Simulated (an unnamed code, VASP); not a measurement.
**ZnGeP2: VASP beside the unnamed code**

Wanted: the spread between two codes on one cell, functional and k mesh. The structure shown comes from an earlier run, which isn't shown and may have moved the atoms alone.

Calculated with the unnamed code; plane waves, with VASP 6.6.1 beside it; PBEsol.

## (1) Set-up

The structure is tetragonal, space group I-42d (No. 122). Conventional cell: a = 5.425 Å, b = 5.425 Å, c = 10.705 Å, α = 90.00°, β = 90.00°, γ = 90.00°. Nearest to Zn lie 4 P at 2.34 Å. Nearest to Ge lie 4 P at 2.33 Å. P has 2 Ge at 2.33 Å and 2 Zn at 2.34 Å nearest. Farther neighbours are not listed.

## (2) the unnamed code: elastic constants, PBEsol

The unnamed code runs on its default PAW (the set named soft_2) files.

Elastic constants are differences of stresses under small strains, so they test the stress and the mesh.

input.yaml

```yaml
crystal:
  lattice:
    - [-2.712598034, 2.712598034, 5.3524738614]
    - [2.712598034, -2.712598034, 5.3524738614]
    - [2.712598034, 2.712598034, -5.3524738614]
  atoms:
    - { symbol: Zn, position: [0.0, 0.0, 0.0] }
    - { symbol: Zn, position: [0.75, 0.25, 0.5] }
    - { symbol: Ge, position: [0.5, 0.5, 0.0] }
    - { symbol: Ge, position: [0.25, 0.75, 0.5] }
    - { symbol: P, position: [0.375, 0.376807376, 0.501807376] }
    - { symbol: P, position: [0.623192624, 0.125, 0.998192624] }
    - { symbol: P, position: [0.875, 0.873192624, 0.498192624] }
    - { symbol: P, position: [0.126807376, 0.625, 0.001807376] }
kpoints:
  mp_grid: { grid: [4, 4, 4] }
hamiltonian:
  xc: pbesol
scf:
  occupations: { method: gaussian, width: 0.02 }
output:
  forces: true
  stress: true
  eigenvalues: true
elastic:
  mode: relaxed_ion
  stencil: two_point
```

On the command line:

```sh
$ dft run input.yaml --threads 4 --pin off --max-ram 16384MiB --backend cpu --events-out ev --progress --plain --runs-dir out
```

Numbers of over 12 decimals in the logs are rounded to 6 here.

The program printed:

```text
Engine: dft, aarch64-unknown-linux-gnu
Pseudopotentials: kind: paw
Pseudopotential: Zn, paw, valence charge 12, recommended cutoff 420 eV (normal), Zn.paw
Pseudopotential: Ge, paw, valence charge 14, recommended cutoff 420 eV (normal), Ge.paw
Pseudopotential: P, paw, valence charge 5, recommended cutoff 420 eV (normal), P.paw
Functional definition: PBEsol
  exchange = pbesol_x
  correlation = pbesol_c
Crystal: 8 atoms, lattice volume = 157.538 Å³
Basis set: ecut = 420 eV, 3033 PW (Γ), exchange–correlation on 90×90×90 points (8 copies of the dense FFT grid, shifted against one another)
Bands: 44, of which v1, the nominal top of the filled ones, is band 36 counted from 1 (35 counted from 0)
Symmetry: 8 space group operations
Space group: I-42d (ITA 122), of the structure as read, at distance tolerance 5.4e-5 Å
k-points: 13 of 64 (time reversal used)
Non-local potential: Zn, projectors of the file, l = 0: 2, l = 1: 2, l = 2: 3, l = 3: 1
Non-local potential: Ge, projectors of the file, l = 0: 2, l = 1: 2, l = 2: 3, l = 3: 1
Non-local potential: P, projectors of the file, l = 0: 2, l = 1: 2, l = 2: 2
PAW form: soft (Blöchl's): semilocal exchange-correlation on the pseudo side does not see the compensation charge
PAW frozen core: Zn, regenerated for the run's functional, and the local potential with it (the file was generated under x = pbe(κ = 0.804, μ = 0.219515), c = pbe(β = 0.066725))
PAW frozen core: Ge, regenerated for the run's functional, and the local potential with it (the file was generated under x = pbe(κ = 0.804, μ = 0.219515), c = pbe(β = 0.066725))
PAW frozen core: P, regenerated for the run's functional, and the local potential with it (the file was generated under x = pbe(κ = 0.804, μ = 0.219515), c = pbe(β = 0.066725))
PAW one-centre angular grid: Zn, 590 points (default); XC on 64 Gauss nodes
PAW one-centre angular grid: Ge, 590 points (default); XC on 64 Gauss nodes
PAW one-centre angular grid: P, 110 points (default); XC on 64 Gauss nodes
Initial density: superposition of atomic densities (neutral atoms: chi_scale 0, normalization atom), corrected by the library's trained network
Initial wavefunctions: pseudopotential atomic-orbital guess
Functional: x = pbesol(κ = 0.804, μ = 0.123457), c = pbesol(β = 0.046)
SCF iter   1: F=—  HF=-18030.664128 eV  |F-HF|=—  |Δ(HF+E_count)|=         —  Δρ=3.99e-3  dr2=2.86e-2  ethr=1.77e-3  ⟨swp⟩=9.4  Hψ=2741  notcnv=0
preconditioner: auto → Resta (q_TF=auto, 2.395 Å⁻¹)  ε∞=4.0  [insulator: Δε(μ)=1.092 eV  Ē_g=14.465 eV  σ=0.020 eV  W_gap=1.00  n_scr=36 (ndim 8)  ℏωp=25.1 eV  f_vac=0.005  D(μ)=0.00/eV (n_scr^D=0)  ε∞_Penn≈4.0]
SCF iter   2: F=—  HF=-18030.653067 eV  |F-HF|=—  |Δ(HF+E_count)|=   1.11e-2  Δρ=1.57e-3  dr2=5.37e-3  ethr=3.97e-5  ⟨swp⟩=2.8  Hψ=1043  notcnv=0  defer=33
SCF iter   3: F=—  HF=-18030.651879 eV  |F-HF|=—  |Δ(HF+E_count)|=   1.19e-3  Δρ=1.27e-3  dr2=1.94e-3  ethr=7.47e-6  ⟨swp⟩=2.0  Hψ=1077  notcnv=0  defer=33
SCF iter   4: F=—  HF=-18030.651272 eV  |F-HF|=—  |Δ(HF+E_count)|=   6.07e-4  Δρ=2.86e-4  dr2=1.51e-4  ethr=2.70e-6  ⟨swp⟩=2.0  Hψ=865  notcnv=0  defer=33
SCF iter   5: F=—  HF=-18030.651354 eV  |F-HF|=—  |Δ(HF+E_count)|=   8.23e-5  Δρ=2.04e-4  dr2=4.79e-5  ethr=2.10e-7  ⟨swp⟩=2.0  Hψ=1003  notcnv=0  defer=33
SCF iter   6: F=—  HF=-18030.651296 eV  |F-HF|=—  |Δ(HF+E_count)|=   5.81e-5  Δρ=6.77e-5  dr2=4.61e-6  ethr=6.66e-8  ⟨swp⟩=2.0  Hψ=999  notcnv=0  defer=33
SCF iter   7: F=—  HF=-18030.651345 eV  |F-HF|=—  |Δ(HF+E_count)|=   4.93e-5  Δρ=3.07e-5  dr2=7.89e-7  ethr=6.40e-9  ⟨swp⟩=2.0  Hψ=1005  notcnv=0  defer=33
SCF iter   8: F=—  HF=-18030.651345 eV  |F-HF|=—  |Δ(HF+E_count)|=   3.80e-7  Δρ=9.55e-6  dr2=7.49e-8  ethr=1.10e-9  ⟨swp⟩=2.0  Hψ=976  notcnv=0  defer=33
SCF iter   9: F=—  HF=-18030.651345 eV  |F-HF|=—  |Δ(HF+E_count)|=   3.90e-8  Δρ=1.97e-6  dr2=3.28e-9  ethr=1.04e-10  ⟨swp⟩=2.0  Hψ=998  notcnv=0  defer=33
SCF iter  10: F=—  HF=-18030.651345 eV  |F-HF|=—  |Δ(HF+E_count)|=   1.52e-9  Δρ=1.68e-7  dr2=2.32e-11  ethr=4.55e-12  ⟨swp⟩=2.0  Hψ=996  notcnv=0  defer=33
[...]
SCF 1 converged in 13 iterations: F = -18030.651345 eV  dr2 = 3.51e-14
  greatest PAW one-centre occupation: 0.998 electrons in one spin orbital (limit 2), on the Ge atom at site 2 (counted from 0), in its partial waves of l = 2
[...]
SCF iter   1: F=—  HF=-18030.651257 eV  |F-HF|=—  |Δ(HF+E_count)|=         —  Δρ=6.79e-7  dr2=3.76e-10  ethr=1.06e-11  ⟨swp⟩=5.0  Hψ=3410  notcnv=0  defer=46
SCF iter   2: F=—  HF=-18030.651257 eV  |F-HF|=—  |Δ(HF+E_count)|=   4.41e-7  Δρ=3.53e-7  dr2=8.93e-11  ethr=5.23e-13 (applied; sched 1.00e-12)  ⟨swp⟩=2.9  Hψ=1421  notcnv=0  defer=46
SCF iter   3: F=—  HF=-18030.651257 eV  |F-HF|=—  |Δ(HF+E_count)|=  3.64e-12  Δρ=1.42e-7  dr2=1.79e-11  ethr=1.24e-13 (applied; sched 1.00e-12)  ⟨swp⟩=2.0  Hψ=1146  notcnv=0  defer=46
SCF iter   4: F=—  HF=-18030.651257 eV  |F-HF|=—  |Δ(HF+E_count)|=  3.64e-12  Δρ=3.10e-8  dr2=1.18e-12  ethr=2.49e-14 (applied; sched 1.00e-12)  ⟨swp⟩=2.0  Hψ=1153  notcnv=0  defer=46
SCF iter   5: F=—  HF=-18030.651257 eV  |F-HF|=—  |Δ(HF+E_count)|=  3.64e-12  Δρ=9.71e-9  dr2=1.22e-13  ethr=1.64e-15 (applied; sched 1.00e-12)  ⟨swp⟩=2.0  Hψ=1169  notcnv=0  defer=46
[...]
SCF 46 converged in 3 iterations: F = -18030.651257 eV  dr2 = 2.45e-14
SCF converged after 10 iterations
Free energy (F): -18030.651345 eV
Harris-Foulkes:  -18030.651345 eV  (|F-HF|=7.28e-12)
Internal energy: -18030.651345 eV  (E = F + TS)
E sigma→0 (E₀):  -18030.651345 eV
Fermi energy:    8.036599 eV
--- Per-component energies (eV) ---
  E_band       = -274.884904
  E_kinetic    = 766.964842
  E_local      = -9224.818620  (includes V_loc(G=0)·N_el)
  E_nonlocal   = 2202.079334
  E_hartree    = 3950.362354
  E_xc         = -667.266844
  E_vxc        = -479.794559  (∫ρ·V_xc dr)
  E_paw        = -9751.190120  (= ΣΔE_a)
  E_vpaw       = -1440.040508  (= ΣTr[D̂ρ^β])
  E_aug_tail   = -0.000100  (compensation charges beyond the density's cutoff)
  E_ewald      = -5310.397157
  E_core_change = 3.614967  (= ΣΔE_core)
  E_smearing   = -0.000000  (= −TS)
  E_closure    = 0.000000  (closes the sum)
  Σ components = -18030.651345   (vs F -18030.651345, Δ=0.00e0)
--- Forces (eV/Å), atoms counted from 1 ---
  atom   1  Zn     0.00000000    -0.00000000     0.00000000
  atom   2  Zn     0.00000000    -0.00000000    -0.00000000
  atom   3  Ge     0.00000000    -0.00000000    -0.00000000
  atom   4  Ge     0.00000000    -0.00000000    -0.00000000
  atom   5  P      0.00004331     0.00000000     0.00000000
  atom   6  P     -0.00000000    -0.00004331     0.00000000
  atom   7  P     -0.00004331     0.00000000     0.00000000
  atom   8  P     -0.00000000     0.00004331     0.00000000
  max |Σ_I F_I| component: 2.38e-16 eV/Å
--- Stress (GPa, compression-positive) ---
       -0.007582       0.000000      -0.000000
       -0.000000      -0.007582       0.000000
       -0.000000       0.000000      -0.005951
  P = ⅓ Tr σ = -0.0070 GPa (-0.070 kbar)
--- Band table (eV; the first three rows and the last of 13) ---
  k-point 0: bands = [... 32 lower, 4.8003, 7.3995, 7.3995, 7.4749, 8.7138, 8.8584, 8.9732, 10.5656, ... 4 higher]
  k-point 1: bands = [... 32 lower, 5.2806, 5.6393, 6.1355, 7.1505, 9.1997, 9.5684, 10.4005, 11.1307, ... 4 higher]
  k-point 2: bands = [... 32 lower, 6.2389, 6.2389, 6.6958, 6.6958, 8.6359, 8.6359, 10.4275, 10.4275, ... 4 higher]
  k-point 12: bands = [... 32 lower, 5.4992, 5.4992, 6.0558, 6.0558, 8.5985, 8.5985, 8.7995, 8.7995, ... 4 higher]
--- Elastic constants: 4 strain directions × 2 members + reference (group order 8) ---
  dense FFT box of the reference and of every strained cell: 45×45×45
  strains applied: 11, 33, 23, 12; error gains: componentwise 1.00 (the most a stress slope's error grows in a printed constant), spectral 1.41 (1 for all six strains in a standard setting)
  reference relaxed by the batch: 2 steps; max|allowed force component| 1.19e-4 eV/Å at the deck's positions, 4.33e-5 at the last accepted step, 4.33e-5 by the solve of record
  largest displacement 6.5e-6 Å; the constants are those of the deck's cell at these positions:
  atoms:
    - { symbol: Zn, position: [0, 0, 0] }
    - { symbol: Zn, position: [0.75, 0.250000, 0.500000] }
    - { symbol: Ge, position: [0.5, 0.5, 0] }
    - { symbol: Ge, position: [0.250000, 0.75, 0.500000] }
    - { symbol: P, position: [0.375, 0.376809, 0.501809] }
    - { symbol: P, position: [0.623191, 0.125000, 0.998191] }
    - { symbol: P, position: [0.875000, 0.873191, 0.498191] }
    - { symbol: P, position: [0.126809, 0.625, 0.00180857] }
  C = ∂σ_k/∂η_j (tension-positive GPa; Voigt order 11 22 33 23 13 12):
       130.948     59.352     60.203      0.000     -0.000      0.000
        59.352    130.948     60.203      0.000     -0.000      0.000
        60.275     60.275    130.501      0.000     -0.000      0.000
        -0.000      0.000     -0.000     66.004     -0.000      0.000
        -0.000      0.000     -0.000      0.000     66.004      0.000
        -0.000     -0.000      0.000     -0.000     -0.000     65.646
  reference stress σ⁰ (GPa):      0.008      0.008      0.006     -0.000      0.000      0.000
  C* (energy form; C + prestress term) asymmetry max|C*_kj − C*_jk| = 7.055e-2 GPa — a small one proves nothing (zero by symmetry where the batch's group is 432, −43m or m−3m); a large one is finite-difference/SCF noise where every solve meets its electron count
  moduli (Voigt/Reuss/Hill, GPa): K = 83.56/83.56/83.56   G = 53.70/49.02/51.36   E = 127.88   ν = 0.245
  mechanically stable: yes (min eigenvalue of sym C = 65.65 GPa)
  the stresses are not corrected for the forces that the relaxations left standing (`elastic.f_tol`)
  strain η (Voigt 11):  stress-route row diagonal C_11 = 130.95 GPa, energy-path curvature d²(F+E_count+ΔE)/dδ²/Ω₀ = 130.88 GPa
         δ    σ_11 (GPa)             F (eV)   n_scf  n_hpsi   n_pw
    -2.000e-3      -0.2547      -18030.6511402       3   10581   3088   relax 5 steps, max|allowed force component| 7.35e-6 eV/Å
     2.000e-3       0.2691      -18030.6511082       3    8903   3099   relax 4 steps, max|allowed force component| 2.81e-6 eV/Å
  strain η (Voigt 33):  stress-route row diagonal C_33 = 130.50 GPa, energy-path curvature d²(F+E_count+ΔE)/dδ²/Ω₀ = 130.58 GPa
         δ    σ_33 (GPa)             F (eV)   n_scf  n_hpsi   n_pw
    -2.000e-3      -0.2555      -18030.6511345       3    6007   3084   relax 2 steps, max|allowed force component| 9.63e-7 eV/Å
     2.000e-3       0.2666      -18030.6510884       3    7336   3096   relax 2 steps, max|allowed force component| 3.81e-5 eV/Å
  strain η (Voigt 23):  stress-route row diagonal C_44 = 66.00 GPa, energy-path curvature d²(F+E_count+ΔE)/dδ²/Ω₀ = 66.18 GPa
         δ    σ_23 (GPa)             F (eV)   n_scf  n_hpsi   n_pw
    -2.000e-3      -0.1320      -18030.6512453       3   14248   3090   relax 5 steps, max|allowed force component| 4.65e-5 eV/Å
     2.000e-3       0.1320      -18030.6512453       3   14269   3090   relax 5 steps, max|allowed force component| 4.65e-5 eV/Å
  strain η (Voigt 12):  stress-route row diagonal C_66 = 65.65 GPa, energy-path curvature d²(F+E_count+ΔE)/dδ²/Ω₀ = 65.80 GPa
         δ    σ_12 (GPa)             F (eV)   n_scf  n_hpsi   n_pw
    -2.000e-3      -0.1313      -18030.6512573       3   10567   3092   relax 6 steps, max|allowed force component| 1.19e-6 eV/Å
     2.000e-3       0.1313      -18030.6512573       3   10586   3092   relax 6 steps, max|allowed force component| 1.19e-6 eV/Å
```

It took 1.8 min on 4 threads of Arm Neoverse V2, shared host; peak memory 0.58 GiB.

[end of part 1 of 2]

[Lines on the potential files, build, host, timing and source positions are cut from VASP's logs without a mark.]

[Logs are printed without paths, hosts, clocks, repeated set-up lines and the standing remarks that a program may print on its own settings, such as how far it seeks lower states.]

[Hosts, paths, dates, database ids (printed as entryN), source tags and the programs' standing remarks are cut or masked in the printed files.]

[VASP runs that did not converge can be left out without a line of their own.]
